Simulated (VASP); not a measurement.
**KBr in VASP: how settings move the PBE single point**

The PBE single point of the published phase of KBr, under -4.6 % equal strain in all directions is repeated with altered inputs. Which of them can be trusted?

Code: VASP 6.6.1. PAW datasets, plane waves. (Simulation; spin polarisation is off.)

## (1) The structure to begin with

The cell comes from an earlier relaxation with r2SCAN in another program.

It is cubic, Fm-3m (No. 225); conventional cell a = 6.304 Å, 31.31 Å³ an atom. Near K stand 6 Br at 3.15 Å; near Br stand 6 K at 3.15 Å.

Coordinates:

```
CELL_PARAMETERS angstrom
0.00000 3.15185 3.15185
3.15185 0.00000 3.15185
3.15185 3.15185 0.00000
ATOMIC_POSITIONS crystal
K 0.00000 0.00000 0.00000
Br 0.50000 0.50000 0.50000
```

## (2) Baseline

Input file INCAR:

```
ENCUT = 520.000000
SIGMA = 0.020000
EDIFF = 1.00e-07
GGA = PE
PREC = Accurate
IBRION = -1
ISIF = 2
ISMEAR = -1
NBANDS = 15
NELM = 120
NSW = 0
LASPH = .TRUE.
LCHARG = .TRUE.
LELF = .TRUE.
LWAVE = .FALSE.
LREAL = .FALSE.
```

Input file KPOINTS:

```
KPOINTS created by Atomic Simulation Environment
0
Gamma
6 6 6
0 0 0
```

Input file POSCAR:

```
K  Br
 1.0000000000000000
     0.0000000000000000    3.1518474961999998    3.1518474961999998
     3.1518474961999998    0.0000000000000000    3.1518474961999998
     3.1518474961999998    3.1518474961999998    0.0000000000000000
 K   Br
   1   1
Cartesian
  0.0000000000000000  0.0000000000000000  0.0000000000000000
  3.1518474961999998  3.1518474961999998  3.1518474961999998
```

A file KPOINTS_OPT adds named points for the levels; it doesn't enter the self-consistent loop.

Potentials: the recommended PBE PAW datasets, 16 valence electrons.

Started as:

```sh
mpirun -np 1 vasp_std
```

The closing lines of the self-consistent loop in OSZICAR:

```text
DAV:  11    -0.608865699952E+01   -0.17774E-04   -0.22669E-05   606   0.313E-02    0.741E-03
DAV:  12    -0.608865760825E+01   -0.60873E-06   -0.18742E-06   529   0.991E-03    0.139E-03
DAV:  13    -0.608865763587E+01   -0.27618E-07   -0.29391E-07   613   0.322E-03
   1 F= -.60886576E+01 E0= -.60886576E+01  d E =-.162759E-12
```

Run time: 18 s. Hardware: 1 MPI rank of Intel Xeon Platinum 8488C, shared host; peak memory 0.22 GiB.

It gives: energy (σ→0) -6.0887 eV, pressure 3.98 GPa, gap on the mesh 4.84 eV.

## (3) Variant 1

Input file INCAR:

```
ENCUT = 520.000000
SIGMA = 0.020000
EDIFF = 1.00e-07
GGA = PE
PREC = Accurate
IBRION = -1
ISIF = 2
ISMEAR = -1
NELM = 120
NSW = 0
LASPH = .TRUE.
LCHARG = .FALSE.
LWAVE = .FALSE.
LREAL = .FALSE.
NBANDS = 20
```

KPOINTS is that of step 2.

POSCAR is that of step 2.

Started as:

```sh
mpirun -np 1 vasp_std
```

Standard output, without the iteration lines:

```text
POSCAR found type information on POSCAR K Br
 POSCAR found :  2 types and       2 ions
 LDA part: xc-table for (Slater+PW92), standard interpolation
 POSCAR, INCAR and KPOINTS ok, starting setup
 FFT: planning ... GRIDC
 FFT: planning ... GRID_SOFT
 FFT: planning ... GRID
 WAVECAR not read
 entering main loop
```

OSZICAR:

```text
N       E                     dE             d eps       ncg     rms          rms(c)
DAV:   1     0.104089703023E+03    0.10409E+03   -0.67343E+03   640   0.721E+02
DAV:   2    -0.282666600797E+00   -0.10437E+03   -0.95951E+02   804   0.195E+02
DAV:   3    -0.604298932935E+01   -0.57603E+01   -0.57250E+01   840   0.389E+01
DAV:   4    -0.623755621336E+01   -0.19457E+00   -0.19436E+00   944   0.609E+00
DAV:   5    -0.623885434606E+01   -0.12981E-02   -0.12981E-02   804   0.583E-01    0.409E+00
DAV:   6    -0.608892751495E+01    0.14993E+00   -0.11319E-01   708   0.169E+00    0.300E+00
DAV:   7    -0.608128328587E+01    0.76442E-02   -0.79475E-02   856   0.143E+00    0.115E+00
DAV:   8    -0.608763396906E+01   -0.63507E-02   -0.85684E-03   728   0.580E-01    0.121E-01
DAV:   9    -0.608847510170E+01   -0.84113E-03   -0.80907E-04   740   0.156E-01    0.783E-02
DAV:  10    -0.608862054208E+01   -0.14544E-03   -0.10407E-04   752   0.510E-02    0.192E-02
DAV:  11    -0.608865761090E+01   -0.37069E-04   -0.39974E-05   704   0.316E-02    0.945E-03
DAV:  12    -0.608865764711E+01   -0.36216E-07   -0.96865E-07   828   0.608E-03
   1 F= -.60886576E+01 E0= -.60886576E+01  d E =-.171287E-10
```

Parts of OUTCAR:

```text
k-points           NKPTS =     16   k-points in BZ     NKDIM =     16   number of bands    NBANDS=     20

   NELECT =      16.0000    total number of electrons

   dimension x,y,z NGX =    36 NGY =   36 NGZ =   36
   dimension x,y,z NGXF=    72 NGYF=   72 NGZF=   72

  energy-cutoff  :      520.00
  volume of cell :       62.62
      direct lattice vectors                 reciprocal lattice vectors
     0.000000000  3.151847496  3.151847496    -0.158637117  0.158637117  0.158637117
     3.151847496  0.000000000  3.151847496     0.158637117 -0.158637117  0.158637117
     3.151847496  3.151847496  0.000000000     0.158637117  0.158637117 -0.158637117

 k-points in reciprocal lattice and weights: KPOINTS created by Atomic Simulation Env
   0.00000000  0.00000000  0.00000000       0.005
   0.16666667  0.00000000  0.00000000       0.037
   0.33333333  0.00000000  0.00000000       0.037
   0.50000000  0.00000000  0.00000000       0.019
   0.16666667  0.16666667  0.00000000       0.028
   0.33333333  0.16666667  0.00000000       0.111
   0.50000000  0.16666667  0.00000000       0.111
  -0.33333333  0.16666667  0.00000000       0.111
[... 8 more k-points ...]

 E-fermi :  -0.7227

 k-point     1 :       0.0000    0.0000    0.0000
  band No.  band energies     occupation
      1     -28.6483      2.00000
      2     -13.6170      2.00000
      3     -12.1372      2.00000
      4     -12.1372      2.00000
      5     -12.1372      2.00000
      6      -1.1306      2.00000
      7      -1.1306      2.00000
      8      -1.1306      2.00000
      9       3.7063      0.00000
     10       6.4626      0.00000
     11       6.4626      0.00000
     12       6.4626      0.00000
     13       7.3786      0.00000
     14       7.3786      0.00000
     15      10.8013      0.00000
     16      14.9318      0.00000
     17      14.9318      0.00000
     18      14.9318      0.00000
     19      15.9467      0.00000
     20      15.9467      0.00000

 k-point     2 :       0.1667    0.0000    0.0000
  band No.  band energies     occupation
      1     -28.6453      2.00000
      2     -13.6834      2.00000
      3     -12.1391      2.00000
      4     -12.1391      2.00000
      5     -12.0439      2.00000
      6      -1.5939      2.00000
      7      -1.2566      2.00000
      8      -1.2566      2.00000
      9       4.4478      0.00000
     10       6.3621      0.00000
     11       6.8345      0.00000
     12       6.8345      0.00000
     13       7.8293      0.00000
     14       7.8293      0.00000
     15      11.8346      0.00000
     16      13.1938      0.00000
     17      13.7316      0.00000
     18      13.7316      0.00000
     19      15.4551      0.00000
     20      15.4551      0.00000

[... the tables of k-points 3 to 16 left out ...]

  Total        1.5585997      1.5585997      1.5585997      0.0000000      0.0000000     -0.0000000
  in kB       39.8767356     39.8767356     39.8767356      0.0000000      0.0000000     -0.0000000
  external PRESSURE =      39.8767356 kB  Pullay stress =       0.0000000 kB

 POSITION                                       TOTAL-FORCE (eV/Angst)
 -----------------------------------------------------------------------------------
      0.00000      0.00000      0.00000        -0.000000     -0.000000      0.000000
      3.15185      3.15185      3.15185         0.000000      0.000000     -0.000000
 -----------------------------------------------------------------------------------
    total drift:                                0.000000      0.000000      0.000000

  FREE ENERGIE OF THE ION-ELECTRON SYSTEM (eV)
  ---------------------------------------------------
  free  energy   TOTEN  =        -6.0886576471 eV

  energy  without entropy=       -6.0886576471  energy(sigma->0) =       -6.08865765
```

Wall time 18 s (1 MPI rank of Intel Xeon Platinum 8488C, shared host); peak memory 0.19 GiB.

Changed: NBANDS = 20. VASP runs to the end. Against the reference the energy moves by less than 0.1 meV/atom.

## (4) Variant 2

Input file INCAR:

```
SIGMA = 0.020000
EDIFF = 1.00e-07
GGA = PE
PREC = Accurate
IBRION = -1
ISIF = 2
ISMEAR = -1
NBANDS = 15
NSW = 0
LASPH = .TRUE.
LCHARG = .FALSE.
LWAVE = .FALSE.
LREAL = .FALSE.
ENCUT = 400
NELM = 59
```

KPOINTS is that of step 2.

POSCAR is that of step 2.

Started as:

```sh
mpirun -np 1 vasp_std
```

Printed to the terminal (iteration lines stand in OSZICAR):

```text
POSCAR found type information on POSCAR K Br
 POSCAR found :  2 types and       2 ions
 LDA part: xc-table for (Slater+PW92), standard interpolation
 POSCAR, INCAR and KPOINTS ok, starting setup
 FFT: planning ... GRIDC
 FFT: planning ... GRID_SOFT
 FFT: planning ... GRID
 WAVECAR not read
 entering main loop
```

OSZICAR:

```text
N       E                     dE             d eps       ncg     rms          rms(c)
DAV:   1     0.880026142076E+02    0.88003E+02   -0.60948E+03   480   0.784E+02
DAV:   2    -0.135378072299E+01   -0.89356E+02   -0.82280E+02   634   0.214E+02
DAV:   3    -0.604695643301E+01   -0.46932E+01   -0.46683E+01   648   0.440E+01
DAV:   4    -0.623737142723E+01   -0.19041E+00   -0.19038E+00   743   0.792E+00
DAV:   5    -0.623874923889E+01   -0.13778E-02   -0.13778E-02   648   0.745E-01    0.411E+00
DAV:   6    -0.608890289758E+01    0.14985E+00   -0.18881E-01   564   0.223E+00    0.301E+00
DAV:   7    -0.608055231673E+01    0.83506E-02   -0.10509E-01   634   0.179E+00    0.119E+00
DAV:   8    -0.608726409594E+01   -0.67118E-02   -0.10512E-02   526   0.761E-01    0.111E-01
DAV:   9    -0.608795329417E+01   -0.68920E-03   -0.58993E-04   648   0.155E-01    0.722E-02
DAV:  10    -0.608818578433E+01   -0.23249E-03   -0.21259E-04   480   0.839E-02    0.110E-02
DAV:  11    -0.608820338945E+01   -0.17605E-04   -0.22963E-05   599   0.309E-02    0.754E-03
DAV:  12    -0.608820420764E+01   -0.81819E-06   -0.17648E-06   543   0.933E-03    0.117E-03
DAV:  13    -0.608820428936E+01   -0.81716E-07   -0.31688E-07   620   0.329E-03
   1 F= -.60882043E+01 E0= -.60882043E+01  d E =-.158890E-12
```

From OUTCAR:

```text
k-points           NKPTS =     16   k-points in BZ     NKDIM =     16   number of bands    NBANDS=     15

   NELECT =      16.0000    total number of electrons

   dimension x,y,z NGX =    30 NGY =   30 NGZ =   30
   dimension x,y,z NGXF=    60 NGYF=   60 NGZF=   60

  energy-cutoff  :      400.00
  volume of cell :       62.62
      direct lattice vectors                 reciprocal lattice vectors
     0.000000000  3.151847496  3.151847496    -0.158637117  0.158637117  0.158637117
     3.151847496  0.000000000  3.151847496     0.158637117 -0.158637117  0.158637117
     3.151847496  3.151847496  0.000000000     0.158637117  0.158637117 -0.158637117

 k-points in reciprocal lattice and weights: KPOINTS created by Atomic Simulation Env
   0.00000000  0.00000000  0.00000000       0.005
   0.16666667  0.00000000  0.00000000       0.037
   0.33333333  0.00000000  0.00000000       0.037
   0.50000000  0.00000000  0.00000000       0.019
   0.16666667  0.16666667  0.00000000       0.028
   0.33333333  0.16666667  0.00000000       0.111
   0.50000000  0.16666667  0.00000000       0.111
  -0.33333333  0.16666667  0.00000000       0.111
[... 8 more k-points ...]

 E-fermi :  -0.6242

 k-point     1 :       0.0000    0.0000    0.0000
  band No.  band energies     occupation
      1     -28.6482      2.00000
      2     -13.6170      2.00000
      3     -12.1366      2.00000
      4     -12.1366      2.00000
      5     -12.1366      2.00000
      6      -1.1298      2.00000
      7      -1.1298      2.00000
      8      -1.1298      2.00000
      9       3.7068      0.00000
     10       6.4627      0.00000
     11       6.4627      0.00000
     12       6.4627      0.00000
     13       7.3790      0.00000
     14       7.3790      0.00000
     15      10.8044      0.00000

 k-point     2 :       0.1667    0.0000    0.0000
  band No.  band energies     occupation
      1     -28.6452      2.00000
      2     -13.6834      2.00000
      3     -12.1384      2.00000
      4     -12.1384      2.00000
      5     -12.0433      2.00000
      6      -1.5932      2.00000
      7      -1.2559      2.00000
      8      -1.2559      2.00000
      9       4.4484      0.00000
     10       6.3627      0.00000
     11       6.8346      0.00000
     12       6.8346      0.00000
     13       7.8298      0.00000
     14       7.8298      0.00000
     15      11.8374      0.00000

 k-point     3 :       0.3333    0.0000    0.0000
  band No.  band energies     occupation
      1     -28.6393      2.00000
      2     -13.7982      2.00000
      3     -12.1421      2.00000
      4     -12.1421      2.00000
      5     -11.8727      2.00000
      6      -2.3103      2.00000
      7      -1.4880      2.00000
      8      -1.4880      2.00000
      9       5.4570      0.00000
     10       6.9458      0.00000
     11       7.8344      0.00000
     12       7.8344      0.00000
     13       8.9565      0.00000
     14       8.9565      0.00000
     15      11.1552      0.00000

[... the tables of k-points 4 to 16 left out ...]

  Total        1.5455629      1.5455629      1.5455629     -0.0000000      0.0000000     -0.0000000
  in kB       39.5431885     39.5431885     39.5431885     -0.0000000      0.0000000     -0.0000000
  external PRESSURE =      39.5431885 kB  Pullay stress =       0.0000000 kB

 POSITION                                       TOTAL-FORCE (eV/Angst)
 -----------------------------------------------------------------------------------
      0.00000      0.00000      0.00000         0.000000     -0.000000      0.000000
      3.15185      3.15185      3.15185        -0.000000      0.000000     -0.000000
 -----------------------------------------------------------------------------------
    total drift:                               -0.000000      0.000000      0.000000

  FREE ENERGIE OF THE ION-ELECTRON SYSTEM (eV)
  ---------------------------------------------------
  free  energy   TOTEN  =        -6.0882042894 eV

  energy  without entropy=       -6.0882042894  energy(sigma->0) =       -6.08820429
```

Run time: 15 s. Hardware: 1 MPI rank of Intel Xeon Platinum 8488C, shared host; peak memory 0.16 GiB.

Changed: ENCUT = 400, NELM = 59. VASP runs to the end. Against the reference the energy moves by +0.2 meV/atom.

## (5) Side by side

| run | changed | ending | energy change (meV/atom) | pressure (GPa) | gap on the mesh (eV; negative: overlap) | electronic steps | time | usable |
| --- | --- | --- | --- | --- | --- | --- | --- | --- |
| ref. | – | converged | 0 | 4.0 | 4.84 | 13 | 18 s | yes |
| 1 | NBANDS = 20 | converged | 0.0 | 4.0 | 4.84 | 12 | 18 s | yes |
| 2 | ENCUT = 400, NELM = 59 | converged | 0.2 | 4.0 | 4.84 | 13 | 15 s | yes |

**Reading.** Of 2 altered inputs, 2 gave usable results. Among the usable ones with comparable energies, «ENCUT = 400, NELM = 59» moves the energy most, by 0.2 meV/atom.
